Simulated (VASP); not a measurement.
**TaRu: equation of state with PBEsol**

The system is TaRu.

```
Ta Ru
1.0
     3.05300    0.00000    0.00000
     0.00000    3.05300    0.00000
     0.00000    0.00000    3.38900
Ta Ru
1 1
Direct
  0.50000 0.50000 0.50000
  0.00000 0.00000 0.00000
```

```json
{"Program": "VASP 6.6.1", "Task": "equation of state", "Functional": "PBEsol", "Potentials or basis": "VASP PAW PBE potentials, release 64 (Ta_pv, Ru_pv)", "Cutoff": "520 eV", "k mesh": "9 × 9 × 8", "Occupations": "fermi-dirac, width 0.05 eV", "Spin": "no spin polarisation", "Ladder": "free", "Further INCAR settings": "ALGO = Normal; EDIFF = 1e-07; NBANDS = 20"}
```

| Property | Result |
| --- | --- |
| Equilibrium volume | 15.51 Å³/atom |
| Bulk modulus at fixed shape and positions | 275 GPa |
| Pressure derivative of the bulk modulus | 4.3 |

Energy against volume, from the lowest point:
```csv
volume (Å³/atom),energy (meV/atom)
14.846,26.00
15.162,6.79
15.478,0.00
15.794,4.38
16.110,18.75
16.426,42.11
16.742,73.53
```

All runs of the series together: 3.5 min on 1 thread of Intel(R) Xeon(R) Platinum 8259CL CPU @ 2.50GHz (Skylake/Cascade Lake) (shared host).

Caveat: the cell was scaled at fixed shape and fractional positions, which overstates the stiffness of a crystal with free parameters, most of all of layers and chains; the PAW data sets were made with another functional, which shifts forces and pressure a little. The run has no spin-orbit coupling, so splittings on Ta are missing.
